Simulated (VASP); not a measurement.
# A VASP study of CdSe (Cadmoselite) (LDA): structure first, properties next

How well does LDA reproduce what experiment finds for CdSe (Cadmoselite)? The cell is relaxed first, and properties follow on it. The steps: relaxing cell and atoms (LDA), second relaxation, density, ELF and potential (LDA), band structure (LDA), density of states (LDA), vibrations at Γ (LDA), independent-particle dielectric function (LDA), band structure (LDA + SOC), bands along the symmetry lines (HSE06) and band structure (TB-mBJ). The start is a cell from a database of measured crystal structures.

Calculated with VASP 6.6.1; LDA; plane waves and PAW (Cd, Se), in the first sound run; inputs show where later runs differ.

The experiments to compare with:

For CdSe, wurtzite (bulk CdSe powder, reprocessed earlier synchrotron data), “PDFgetX3: A rapid and highly automatable program for processing powder diffraction data into total scattering pair distribution functions” (2012, arxiv:1211.7126) gives, by X-ray total scattering PDF refinement: lattice constant a (hexagonal a, PDFgetX3 refinement) 4.2996 Å [bulk sample; PDF refinement value without reported uncertainty; measurement temperature …]; lattice constant c (hexagonal c, PDFgetX3 refinement) 7.0113 Å [bulk sample; PDF refinement value without reported uncertainty; measurement temperature …].

Most raw output is cut from this account.

The database entry behind the starting cell differs from later determinations by our own check (inner coordinate of an old entry), so it need not match the best structure at ambient conditions.

## 1. Starting point

Before any relaxation, the start is as follows. The structure is hexagonal, space group P6_3mc (No. 186). Conventional cell: a = 4.300 Å, b = 4.300 Å, c = 7.020 Å, α = 90.00°, β = 90.00°, γ = 120.00°. Cd has 4 Se at 2.61 to 2.70 Å nearest. Nearest to Se lie 4 Cd at 2.61 to 2.70 Å. Farther neighbours and most contacts between anions are not listed.

As a file:

```
Cd Se
1.0
     4.30000    0.00000    0.00000
    -2.15000    3.72391    0.00000
     0.00000    0.00000    7.02000
Cd Se
2 2
Direct
  0.33333 0.66667 0.00000
  0.66667 0.33333 0.50000
  0.33333 0.66667 0.38500
  0.66667 0.33333 0.88500
```

## 2. Relaxing cell and atoms (LDA)

The start need not lie at this functional's minimum. ISIF = 3 frees volume, shape and positions, and EDIFFG sets the threshold on forces and stress at which the search stops. LDA, the lowest rung, knows the local density alone.

INCAR

```
SYSTEM = CdSe
PREC = Accurate
ENCUT = 400
EDIFF = 1E-06
NELM = 100
ISMEAR = 0
SIGMA = 0.05
LREAL = .FALSE.
ALGO = Normal
GGA = CA
NBANDS = 24
LORBIT = 11
LWAVE = .FALSE.
LCHARG = .FALSE.
KPAR = 4
IBRION = 2
NSW = 60
ISIF = 3
EDIFFG = -0.01
```

POSCAR

```
CdSe
1.0
    4.3000000000      0.0000000000      0.0000000000
   -2.1500000000      3.7239092363      0.0000000000
    0.0000000000      0.0000000000      7.0200000000
Cd Se
2 2
Direct
    0.3333333333      0.6666666667      0.0000000000
    0.6666666667      0.3333333333      0.5000000000
    0.3333333333      0.6666666667      0.3850000000
    0.6666666667      0.3333333333      0.8850000000
```

KPOINTS

```
Automatic mesh
0
Gamma
6 6 3
0 0 0
```

Potentials, in the order of the species: Cd and Se (LDA family, release 64).

The run is started by

```sh
> mpirun -np 4 vasp_std
```

The job ended after 21 s (4 MPI ranks of Intel Xeon 6975P-C (Granite Rapids), shared host; peak memory 0.67 GiB; 73 s of CPU time).

The gap is read on the k-mesh alone, so it is an upper bound where the band edges lie off the mesh. The run keeps the 12 symmetry operations of its start, so it cannot find a distortion of lower symmetry.

Relaxation path:

```tsv
step	energy less that of the first step (eV)	largest force (eV/Å)	pressure (GPa)	volume (Å³)
1	0.0000	0.2659	-1.75	112.41
2	-0.0335	0.0884	0.72	107.48
3	-0.0349	0.1264	0.27	108.26
4	-0.0373	0.0375	0.00	108.70
5	-0.0373	0.0310	0.01	108.73
6	-0.0384	0.0305	-0.08	108.87
7	-0.0396	0.0286	-0.21	109.12
8	-0.0397	0.0274	-0.28	109.24
9	-0.0403	0.0144	-0.05	108.83
10	-0.0403	0.0112	0.02	108.72
11	-0.0403	0.0118	0.00	108.73
12	-0.0404	0.0011	0.00	108.73
```

```tsv
conventional cell, symmetrised	before	after	change
a (Å)	4.300	4.252	-1.1 %
b (Å)	4.300	4.252	-1.1 %
c (Å)	7.020	6.946	-1.1 %
volume (Å³/atom)	28.10	27.18	-3.3 %
```

The atoms that moved most (Å, as changes of fractional coordinates times the final cell):

```tsv
atom	dx	dy	dz	length
Se4	0.000	0.000	-0.034	0.034
Cd1	0.000	0.000	0.034	0.034
Cd2	0.000	0.000	0.034	0.034
Se3	0.000	0.000	-0.034	0.034
```

The relaxed structure:

```cif
data_structure
_symmetry_space_group_name_H-M 'P 1'
_symmetry_Int_Tables_number 1
_cell_length_a 4.2515
_cell_length_b 4.2515
_cell_length_c 6.9462
_cell_angle_alpha 90.000
_cell_angle_beta 90.000
_cell_angle_gamma 120.000
_cell_volume 108.73
loop_
_atom_site_label
_atom_site_type_symbol
_atom_site_fract_x
_atom_site_fract_y
_atom_site_fract_z
_atom_site_occupancy
Cd1 Cd 0.33333 0.66667 0.00482 1
Cd2 Cd 0.66667 0.33333 0.50482 1
Se3 Se 0.33333 0.66667 0.38018 1
Se4 Se 0.66667 0.33333 0.88018 1
```

A gap read on the k-mesh alone can miss the band edges.

This step gave:

- electrons: 36
- bands: 24
- irreducible k-points: 14
- symmetry operations: 12
- free energy (TOTEN): -13.51 eV
- Fermi energy: 1.380 eV
- pressure: -0.002640 GPa
- metallic: no
- valence top at k: 0, 0, 0
- conduction bottom at k: 0, 0, 0
- least direct gap at k: 0, 0, 0
- SCF cycles over all ionic steps: 76
- gap on the k-mesh: 0.4868 eV
- least direct gap on the k-mesh: 0.4868 eV

It ends with a largest force of 0.001 eV/Å and a pressure of 0.00 GPa. The volume lies -3.3 % from that of the database's start, which holds the thermal and zero-point expansion of its experiment. LDA is known to overbind.

## 3. Second relaxation

A relaxation keeps the plane waves of the cell it began with, so it is repeated from the new cell, on a basis made for it. The mesh changes with the cell too.

INCAR is that of step 2.

POSCAR

```
CdSe
1.0
    4.2515290849      0.0000000000      0.0000000000
   -2.1257645424      3.6819321925      0.0000000000
    0.0000000000      0.0000000000      6.9461728814
Cd Se
2 2
Direct
    0.3333333333      0.6666666667      0.0048231434
    0.6666666667      0.3333333333      0.5048231434
    0.3333333333      0.6666666667      0.3801768566
    0.6666666667      0.3333333333      0.8801768566
```

KPOINTS

```
Automatic mesh
0
Gamma
6 6 4
0 0 0
```

The run is started by

```sh
> mpirun -np 4 vasp_std
```

Elapsed: 6.6 s, on 4 MPI ranks; peak memory 0.7 GiB; 22 s of CPU time.

Little changed from the start: no atom moved by 0.005 Å and no cell edge by 0.1 %.

This step gave:

- irreducible k-points: 21
- Fermi energy: 1.355 eV
- pressure: 0.02401 GPa
- SCF cycles over all ionic steps: 19
- gap on the k-mesh: 0.4901 eV
- least direct gap on the k-mesh: 0.4901 eV

It ends with forces under 0.001 eV/Å and a pressure of 0.02 GPa. The volume moved by only 0.14 %, so the volume is settled.

## 4. Density, ELF and potential (LDA)

The relaxed cell gets a fresh self-consistent run, on a basis set for its own volume, to fix the density and to check the remaining stress.

INCAR, as its differences from that of step 3:

```diff
@@ -13,7 +13,5 @@
 LWAVE = .FALSE.
-LCHARG = .FALSE.
-KPAR = 4
-IBRION = 2
-NSW = 60
-ISIF = 3
-EDIFFG = -0.01
+LCHARG = .TRUE.
+ISIF = 2
+LELF = .TRUE.
+LVHAR = .TRUE.
```

POSCAR

```
CdSe
1.0
    4.2498100725      0.0000000000      0.0000000000
   -2.1249050362      3.6804434841      0.0000000000
    0.0000000000      0.0000000000      6.9423871067
Cd Se
2 2
Direct
    0.3333333333      0.6666666667      0.0048321172
    0.6666666667      0.3333333333      0.5048321172
    0.3333333333      0.6666666667      0.3801678828
    0.6666666667      0.3333333333      0.8801678828
```

KPOINTS is that of step 3.

The run is started by

```sh
> mpirun -np 4 vasp_std
```

Elapsed: 5 s, on 4 MPI ranks; peak memory 0.51 GiB.

Numbers from this step:

| Quantity | Value |
| --- | --- |
| SCF cycles | 13 |
| pressure | 0.02616 GPa |

Valence electrons inside each PAW sphere by angular momentum. Sphere charges, by row:

```tsv
atom	s (e)	p (e)	d (e)	tot (e)
Cd1	0.463	0.34	9.541	10.34
Cd2	0.463	0.34	9.541	10.34
Se3	1.448	2.397	0.025	3.87
Se4	1.448	2.397	0.025	3.87
```

ELF in the ac plane at fractional y = 0.333, with atoms of Cd and Se within 0.2 Å of it. It is the smooth field of the valence electrons, not physical close to the nuclei.

Values, 22 rows by 14 columns, each cell a mean:
```
0.27 0.18 0.18 0.18 0.24 0.50 0.76 0.85 0.82 0.78 0.80 0.85 0.81 0.61
0.35 0.19 0.16 0.18 0.29 0.61 0.82 0.84 0.73 0.59 0.68 0.82 0.84 0.71
0.41 0.20 0.13 0.17 0.33 0.66 0.82 0.82 0.66 0.47 0.59 0.79 0.84 0.74
0.40 0.17 0.09 0.13 0.32 0.63 0.79 0.83 0.77 0.69 0.74 0.82 0.82 0.71
0.32 0.12 0.05 0.09 0.25 0.54 0.73 0.83 0.85 0.85 0.85 0.84 0.77 0.62
0.17 0.06 0.03 0.04 0.13 0.34 0.54 0.70 0.77 0.80 0.79 0.73 0.60 0.42
0.10 0.04 0.02 0.03 0.07 0.18 0.29 0.38 0.41 0.42 0.41 0.39 0.32 0.22
0.08 0.05 0.03 0.04 0.07 0.13 0.17 0.20 0.21 0.22 0.22 0.20 0.18 0.15
0.13 0.11 0.11 0.11 0.12 0.16 0.20 0.26 0.21 0.16 0.19 0.26 0.23 0.17
0.18 0.21 0.25 0.23 0.19 0.19 0.25 0.22 0.07 0.02 0.04 0.18 0.27 0.19
0.26 0.38 0.47 0.42 0.30 0.21 0.25 0.16 0.02 0.00 0.01 0.11 0.25 0.20
0.36 0.53 0.61 0.57 0.42 0.24 0.23 0.19 0.05 0.01 0.03 0.15 0.24 0.20
0.48 0.64 0.69 0.66 0.53 0.31 0.20 0.25 0.21 0.15 0.19 0.25 0.21 0.23
0.53 0.66 0.69 0.67 0.58 0.37 0.22 0.21 0.26 0.28 0.27 0.23 0.19 0.29
0.52 0.62 0.65 0.63 0.55 0.37 0.22 0.17 0.19 0.21 0.20 0.17 0.19 0.30
0.40 0.50 0.55 0.52 0.44 0.29 0.17 0.11 0.11 0.12 0.12 0.11 0.14 0.23
0.25 0.34 0.39 0.36 0.29 0.17 0.09 0.05 0.04 0.04 0.04 0.05 0.07 0.13
0.12 0.17 0.19 0.18 0.14 0.08 0.05 0.03 0.03 0.02 0.02 0.03 0.04 0.07
0.10 0.13 0.15 0.14 0.11 0.08 0.07 0.08 0.10 0.11 0.10 0.08 0.07 0.07
0.14 0.17 0.18 0.17 0.15 0.13 0.17 0.28 0.35 0.40 0.37 0.30 0.20 0.14
0.18 0.18 0.20 0.19 0.18 0.23 0.38 0.58 0.66 0.69 0.68 0.62 0.44 0.26
0.21 0.18 0.20 0.19 0.20 0.34 0.59 0.77 0.81 0.81 0.81 0.79 0.66 0.42
```
Columns run along a (4.2 Å), rows up along c (6.9 Å). Atoms in or near the plane, at fractional coordinates: Cd at (0.67, 0.50), Se at (0.67, 0.88).

Valence density in the ac plane at fractional y = 0.333, with atoms of Cd and Se within 0.2 Å of it. It is the smooth field of the valence electrons, not physical close to the nuclei.

Values in e/Å³, 22 rows by 14 columns, each cell a mean:
```
 0.2  0.2  0.2  0.2  0.2  0.3  0.4  0.7  0.8  0.8  0.8  0.8  0.5  0.3
 0.2  0.1  0.1  0.1  0.2  0.3  0.6  0.8  0.5  0.1  0.4  0.8  0.7  0.4
 0.2  0.1  0.1  0.1  0.1  0.3  0.6  0.8  0.3 -0.4  0.1  0.8  0.7  0.4
 0.1  0.1  0.1  0.1  0.1  0.2  0.5  0.8  0.7  0.4  0.6  0.8  0.6  0.3
 0.1  0.0  0.0  0.0  0.1  0.2  0.3  0.6  0.8  0.9  0.8  0.7  0.4  0.2
 0.1  0.0  0.0  0.0  0.0  0.1  0.2  0.3  0.5  0.6  0.5  0.4  0.2  0.1
 0.0  0.0  0.0  0.0  0.0  0.1  0.1  0.2  0.3  0.4  0.4  0.3  0.2  0.1
 0.0  0.0  0.0  0.0  0.0  0.1  0.1  0.3  0.5  0.7  0.6  0.4  0.2  0.1
 0.1  0.0  0.0  0.0  0.1  0.1  0.3  0.8  1.8  2.6  2.1  1.1  0.4  0.2
 0.1  0.1  0.1  0.1  0.1  0.2  0.5  1.9  4.3  6.2  5.1  2.5  0.7  0.2
 0.2  0.1  0.1  0.1  0.1  0.2  0.6  2.7  6.1  8.8  7.2  3.6  1.0  0.3
 0.2  0.2  0.2  0.2  0.2  0.3  0.5  2.2  4.8  7.0  5.7  2.9  0.8  0.3
 0.2  0.2  0.2  0.2  0.2  0.2  0.3  0.9  2.1  2.9  2.4  1.2  0.4  0.2
 0.2  0.2  0.2  0.2  0.2  0.2  0.2  0.3  0.6  0.8  0.7  0.4  0.2  0.2
 0.2  0.2  0.2  0.2  0.2  0.1  0.1  0.1  0.2  0.2  0.2  0.1  0.1  0.1
 0.1  0.1  0.1  0.1  0.1  0.1  0.1  0.1  0.1  0.1  0.1  0.1  0.1  0.1
 0.1  0.1  0.1  0.1  0.1  0.1  0.0  0.0  0.0  0.0  0.0  0.0  0.0  0.0
 0.1  0.1  0.1  0.1  0.1  0.0  0.0  0.0  0.0  0.0  0.0  0.0  0.0  0.0
 0.1  0.1  0.1  0.1  0.1  0.0  0.0  0.0  0.0  0.0  0.0  0.0  0.0  0.0
 0.1  0.1  0.1  0.1  0.1  0.1  0.1  0.1  0.1  0.1  0.1  0.1  0.1  0.1
 0.1  0.1  0.2  0.2  0.1  0.1  0.1  0.2  0.2  0.3  0.3  0.2  0.2  0.1
 0.2  0.2  0.2  0.2  0.2  0.2  0.2  0.4  0.5  0.6  0.6  0.4  0.3  0.2
```
Columns run along a (4.2 Å), rows up along c (6.9 Å). Atoms in or near the plane, at fractional coordinates: Cd at (0.67, 0.50), Se at (0.67, 0.88).

Electrostatic potential energy in the ac plane at fractional y = 0.333, with atoms of Cd and Se within 0.2 Å of it. With pseudopotentials it is smooth inside the atoms' cores, unlike the true potential.

Ten even steps from '0' (-47 eV) to '9' (5 eV), each cell a mean:
```
99999985100379
99999971000068
99999971020058
99999982000169
99999986312589
99999998878899
99999999888999
99999998777899
99999987666789
99999976666678
99999876666678
99999876666678
99999987666789
99999998777889
99999999988999
99999999999999
99999999999999
99999999999999
99999999999999
99999999999999
99999999999999
99889998766899
```
Columns run along a (4.2 Å; values clipped at the 3rd and 97th percentile), rows up along c (6.9 Å). Atoms in or near the plane, at fractional coordinates: Cd at (0.67, 0.50), Se at (0.67, 0.88).

In this run the pressure is 0.03 GPa, small enough to go on.

## 5. Band structure (LDA)

The mesh alone shows little of the dispersion and can miss band extrema, so KPOINTS_OPT adds a path through the symmetry points after the self-consistent cycle.

INCAR

```
SYSTEM = CdSe
PREC = Accurate
ENCUT = 400
EDIFF = 1E-06
NELM = 100
ISMEAR = 0
SIGMA = 0.05
LREAL = .FALSE.
ALGO = Normal
GGA = CA
NBANDS = 32
LORBIT = 11
LWAVE = .FALSE.
LCHARG = .FALSE.
KPAR = 4
```

POSCAR is that of step 4.

KPOINTS is that of step 4.

KPOINTS_OPT

```
Line mode
16
Line-mode
Reciprocal
  0.00000000   0.00000000   0.00000000 GAMMA
  0.50000000   0.00000000   0.00000000 M

  0.50000000   0.00000000   0.00000000 M
  0.33333333   0.33333333   0.00000000 K

  0.33333333   0.33333333   0.00000000 K
  0.00000000   0.00000000   0.00000000 GAMMA

  0.00000000   0.00000000   0.00000000 GAMMA
  0.00000000   0.00000000   0.50000000 A

  0.00000000   0.00000000   0.50000000 A
  0.50000000   0.00000000   0.50000000 L

  0.50000000   0.00000000   0.50000000 L
  0.33333333   0.33333333   0.50000000 H

  0.33333333   0.33333333   0.50000000 H
  0.00000000   0.00000000   0.50000000 A

  0.50000000   0.00000000   0.50000000 L
  0.50000000   0.00000000   0.00000000 M

  0.33333333   0.33333333   0.00000000 K
  0.33333333   0.33333333   0.50000000 H
```

The run is started by

```sh
> mpirun -np 4 vasp_std
```

Elapsed: 23 s, on 4 MPI ranks; peak memory 0.81 GiB; 78 s of CPU time.

Spin-orbit coupling is off here; it would split degenerate levels, and it lifts a valence top of Se p states by about 0.1 eV.

Numbers from this step:

```
SCF cycles                        : 12
bands                             : 32
Fermi energy                      : 1.362 eV
pressure                          : 0.03748 GPa
least gap on mesh and path        : 0.4898 eV
least direct gap on mesh and path : 0.4898 eV
```

The electronic bands at the labelled points (eV, zero at the valence-band top; v1 is the highest filled band, c1 the lowest empty one):

```tsv
point	v4	v3	v2	v1	c1	c2	c3	c4
Γ	-0.83	-0.06	0.00	0.00	0.49	2.05	5.71	5.71
0.53 of the way	-2.42	-1.55	-0.65	-0.47	2.60	3.35	5.00	5.73
M	-2.89	-2.02	-1.48	-0.82	3.11	3.14	4.58	6.10
0.53 of the way	-2.95	-2.39	-1.64	-1.42	3.94	4.27	4.27	6.06
K	-3.32	-2.05	-2.05	-1.83	3.94	4.80	4.80	6.86
0.47 of the way	-2.76	-1.97	-0.86	-0.79	3.12	4.18	4.96	5.07
Γ	-0.83	-0.06	0.00	0.00	0.49	2.05	5.71	5.71
0.53 of the way	-0.71	-0.71	-0.15	-0.15	1.69	2.15	5.54	5.82
A	-0.44	-0.44	-0.44	-0.44	2.24	2.24	5.73	5.73
0.53 of the way	-1.54	-1.54	-1.05	-1.05	3.22	3.22	4.89	4.89
L	-1.49	-1.49	-1.47	-1.47	2.74	2.74	4.71	4.71
0.47 of the way	-2.12	-2.12	-1.30	-1.30	3.25	3.25	5.11	5.11
H	-2.66	-2.66	-1.23	-1.23	3.63	3.63	5.61	5.61
0.53 of the way	-1.49	-1.49	-1.26	-1.26	3.61	3.61	4.81	4.81
A	-0.44	-0.44	-0.44	-0.44	2.24	2.24	5.73	5.73
jump to L	-1.49	-1.49	-1.47	-1.47	2.74	2.74	4.71	4.71
0.47 of the way	-2.32	-1.84	-1.24	-1.05	2.58	3.18	5.03	5.07
M	-2.89	-2.02	-1.48	-0.82	3.11	3.14	4.58	6.10
jump to K	-3.32	-2.05	-2.05	-1.83	3.94	4.80	4.80	6.86
0.47 of the way	-3.16	-2.07	-1.69	-1.69	4.30	4.30	4.38	6.40
H	-2.66	-2.66	-1.23	-1.23	3.63	3.63	5.61	5.61
```

Of the projections kept (Cd, Se), the largest for each band there; the rest of the weight can lie on other orbitals:

```tsv
point	v4	v3	v2	v1	c1	c2	c3	c4
Γ	Se 0.78	Se 0.81	Se 0.81	Se 0.81	Cd 0.56	Cd 0.66	Cd 0.76	Cd 0.76
M	Se 0.72	Se 0.79	Se 0.74	Se 0.79	Cd 0.52	Cd 0.69	Se 0.59	Se 0.63
K	Se 0.76	Se 0.74	Se 0.74	Se 0.74	Cd 0.64	Se 0.58	Se 0.58	Se 0.78
Γ	Se 0.78	Se 0.81	Se 0.81	Se 0.81	Cd 0.56	Cd 0.66	Cd 0.76	Cd 0.76
A	Se 0.79	Se 0.79	Se 0.79	Se 0.79	Cd 0.52	Cd 0.52	Se 0.60	Se 0.60
L	Se 0.76	Se 0.76	Se 0.78	Se 0.78	Cd 0.63	Cd 0.63	Cd 0.63	Cd 0.63
```

The path finds the gap of the mesh within 0.02 eV, so the mesh comes close to both band edges.

## 6. Density of states (LDA)

Here the states are counted by energy and projected on the atoms. The mesh is finer than in the run before.

INCAR, as its differences from that of step 5:

```diff
@@ -5,3 +5,3 @@
 NELM = 100
-ISMEAR = 0
+ISMEAR = -5
 SIGMA = 0.05
@@ -15 +15,2 @@
 KPAR = 4
+NEDOS = 2001
```

POSCAR is that of step 5.

KPOINTS

```
Automatic mesh
0
Gamma
9 9 5
0 0 0
```

The run is started by

```sh
> mpirun -np 4 vasp_std
```

Wall time 8.2 s (4 MPI ranks); peak memory 0.78 GiB; 27 s of CPU time.

This step gave:

```
irreducible k-points           : 36
Fermi energy                   : 1.117 eV
pressure                       : 0.03247 GPa
gap on the k-mesh              : 0.4915 eV
least direct gap on the k-mesh : 0.4915 eV
```

The density of states has structure finer than the step of the table below, so its rows give means over 1 eV, whole bins alone (the curve runs from -12.0 to 6.31 eV). Peaks (eV: height): total -8.0: 51.5, -7.7: 55.5; Se p -8.0: 1.40, -4.3: 1.79, -2.2: 1.41, -1.2: 2.88; Cd s -4.3: 1.46, 3.4: 0.602, 5.0: 0.411; Cd p -1.2: 0.424, 3.4: 0.191, 5.0: 0.506, 6.2: 0.998; Cd d -8.0: 46.0, -7.7: 52.4.

States under -12.0 eV and over 6.3 eV are left out. Density of states against energy, zero at the valence-band top; means over each step; values in states/eV/cell:

```tsv
energy (eV)	total	Se p	Cd s	Cd p	Cd d	Se s
-9	0	0	0	0	0	0
-8	17.2	0.256	0.0229	0.00954	15.7	0.0249
-7	2.74	0.0143	0.0139	0.00608	2.41	0.123
-6	0	0	0	0	0	0
-5	0.121	0.0324	0.0248	0.00194	0.00339	5.5e-4
-4	2.93	0.782	0.593	0.0442	0.131	0.0507
-3	1.44	0.457	0.112	0.0788	0.0824	0.0344
-2	3.21	1.26	0.0686	0.230	0.170	0.0231
-1	3.83	1.75	0.0220	0.241	0.266	0.00854
0	0.429	0.221	3.3e-4	0.0175	0.0401	1.8e-4
1	0.0190	0.00325	0.00369	2.8e-4	2.3e-4	0.00285
2	0.246	0.0467	0.0439	0.00856	0.00284	0.0285
3	2.21	0.273	0.397	0.125	0.0337	0.158
4	1.51	0.213	0.264	0.0795	0.0356	0.0559
5	3.27	0.443	0.260	0.290	0.111	0.0368
```

The gap on this mesh is 0.49 eV. In the top eV of the valence band the largest shares in the PAW spheres are Se p 49 %, Cd d 8 % and Cd p 5 %; in the lowest eV of the conduction band, Cd s 19 %, Se p 17 % and Se s 15 %. The rest lies in smaller channels or between the spheres.

## 7. Vibrations at Γ (LDA)

Zone-centre modes test whether the atoms sit at a minimum within this cell. IBRION = 8 takes the force constants from linear response, which needs tightly converged orbitals.

INCAR

```
SYSTEM = CdSe
PREC = Accurate
ENCUT = 400
EDIFF = 1E-08
NELM = 100
ISMEAR = 0
SIGMA = 0.05
LREAL = .FALSE.
ALGO = Normal
GGA = CA
NBANDS = 24
LORBIT = 11
LWAVE = .FALSE.
LCHARG = .FALSE.
KPAR = 4
IBRION = 8
ISIF = 2
```

POSCAR is that of step 6.

KPOINTS

```
Automatic mesh
0
Gamma
6 6 4
0 0 0
```

The run is started by

```sh
> mpirun -np 4 vasp_std
```

Run time: 64 s. Hardware: 4 MPI ranks; peak memory 1.9 GiB.

Energies printed during the response cycles are not total energies of the cell.

Numbers from this step:

| Quantity | Value |
| --- | --- |
| bands | 24 |
| irreducible k-points | 21 |
| pressure of the cell | 0.02655 GPa |
| largest force of the cell | 3.39e-4 eV/Å |
| Fermi energy | 1.355 eV |
| gap on the k-mesh | 0.4901 eV |
| least direct gap on the k-mesh | 0.4901 eV |

Transverse limit, no LO-TO splitting. Modes at Γ, with each element's share of the kinetic energy:

```tsv
mode	frequency (cm⁻¹)	symmetry	Cd %	Se %
1	-0.3	acoustic	59	41
2	-0.2	acoustic	59	41
3	-0.2	acoustic	59	41
4	31.8	E2	64	36
5	31.8	E2	64	36
6	126.4	B	84	16
7	176.7	A1	41	59
8	180.3	E1	41	59
9	180.3	E1	41	59
10	183.5	E2	36	64
11	183.5	E2	36	64
12	194.6	B	16	84
```

Displacements in mode 5 (31.8 cm⁻¹), the largest set to 1:
```
Cd1  0.38  1.00  0.00
Cd2 -0.38 -1.00  0.00
Se3 -0.34 -0.89  0.00
Se4  0.34  0.89  0.00
```

Displacements in mode 6 (126.4 cm⁻¹), the largest set to 1:
```
Cd1  0.00  0.00  1.00
Cd2  0.00  0.00 -1.00
Se3  0.00  0.00  0.52
Se4  0.00  0.00 -0.52
```

The three acoustic modes lie within 0.3 cm⁻¹ of zero, and all others are real. By the characters of their eigenvectors the optical modes sort into (cm⁻¹) Raman active: E2 32, A1 177, E1 180, E2 183; infrared active: A1 177, E1 180; silent: B 126, B 195. B labels carry no number here, since it depends on the setting of the axes.

(Continued in part 2 of 2.)

[Lines on the potential files, build, host, timing and source positions are cut from VASP's logs without a mark.]

[Logs are printed without paths, hosts, clocks, repeated set-up lines and the standing remarks that a program may print on its own settings, such as how far it seeks lower states.]

[Hosts, paths, dates, database ids (printed as entryN), source tags and the programs' standing remarks are cut or masked in the printed files.]

[A measured line is paired with the nearest computed mode of its activity, which favours agreement.]

[In band tables of VASP the shares of atoms and orbitals are scaled to a sum of 1 inside the atoms' spheres.]
